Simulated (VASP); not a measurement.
Wanted: the native input for a VASP 6.6.1 run.

```yaml
Task: md scan
Functional: PBE
Potentials_or_basis: VASP PAW PBE potentials, release 64 (Ag, Cl)
Cutoff: 340 eV
k_mesh: 4 × 4 × 4
Occupations: gaussian, width 0.03 eV
Spin: no spin polarisation
Mode_name: optical mode at Gamma along x
Step_ang: 0.02
Start_ang: -0.08
Mode_mass_amu: 26.6814
Ladder: scan
Ladder_role: point
Ladder_axis: k_mesh
Ladder_value: 4 × 4 × 4
Further_INCAR_settings: ALGO = Normal; EDIFF = 1e-07; ISYM = 0; IBRION = 0; POTIM = 1; NSW = 9
```

The structure of AgCl (Chlorargyrite) lies in POSCAR:

```
AgCl
1.0
    0.0000000000      2.7350000000      2.7350000000
    2.7350000000      0.0000000000      2.7350000000
    2.7350000000      2.7350000000      0.0000000000
Ag Cl
1 1
Direct
    0.0036175751     -0.0036175751     -0.0036175751
    0.4889923466      0.5110076534      0.5110076534

    0.0049470339   0.0000000000   0.0000000000
   -0.0150529661   0.0000000000   0.0000000000
```

These files were run (other wordings do the same):

INCAR

```
SYSTEM = AgCl
ALGO     = Normal         ! electronic algorithm
EDIFF    = 1E-7           ! SCF threshold, eV
ENCUT    = 340            ! plane-wave cutoff, eV
GGA      = PE             ! functional
IBRION   = 0              ! ionic algorithm
ISMEAR   = 0              ! smearing method
ISYM     = 0            
KPAR     = 2            
LASPH    = .TRUE.         ! aspherical terms in the spheres
LCHARG   = .FALSE.        ! write CHGCAR
LREAL    = .FALSE.        ! projectors in reciprocal space
LWAVE    = .FALSE.        ! write WAVECAR
NELMIN   = 4            
NSW      = 9              ! ionic steps
POTIM    = 1              ! step
PREC     = Accurate       ! precision mode
SIGMA    = 0.03           ! smearing width, eV
SMASS    = -2
```

KPOINTS

```
Automatic mesh
0
Gamma
  4 4 4
  0 0 0
```

Potentials or basis: VASP PAW PBE potentials, release 64 (Ag, Cl).

Run with:

```bash
$ cat potpaw_PBE.64/Ag/POTCAR potpaw_PBE.64/Cl/POTCAR > POTCAR
$ mpirun -np 2 vasp_std > vasp.out
```

Run time: 12 s on 2 MPI ranks on Intel(R) Xeon(R) Platinum 8488C (Sapphire Rapids) (shared host), peak memory 0.14 GiB a rank.
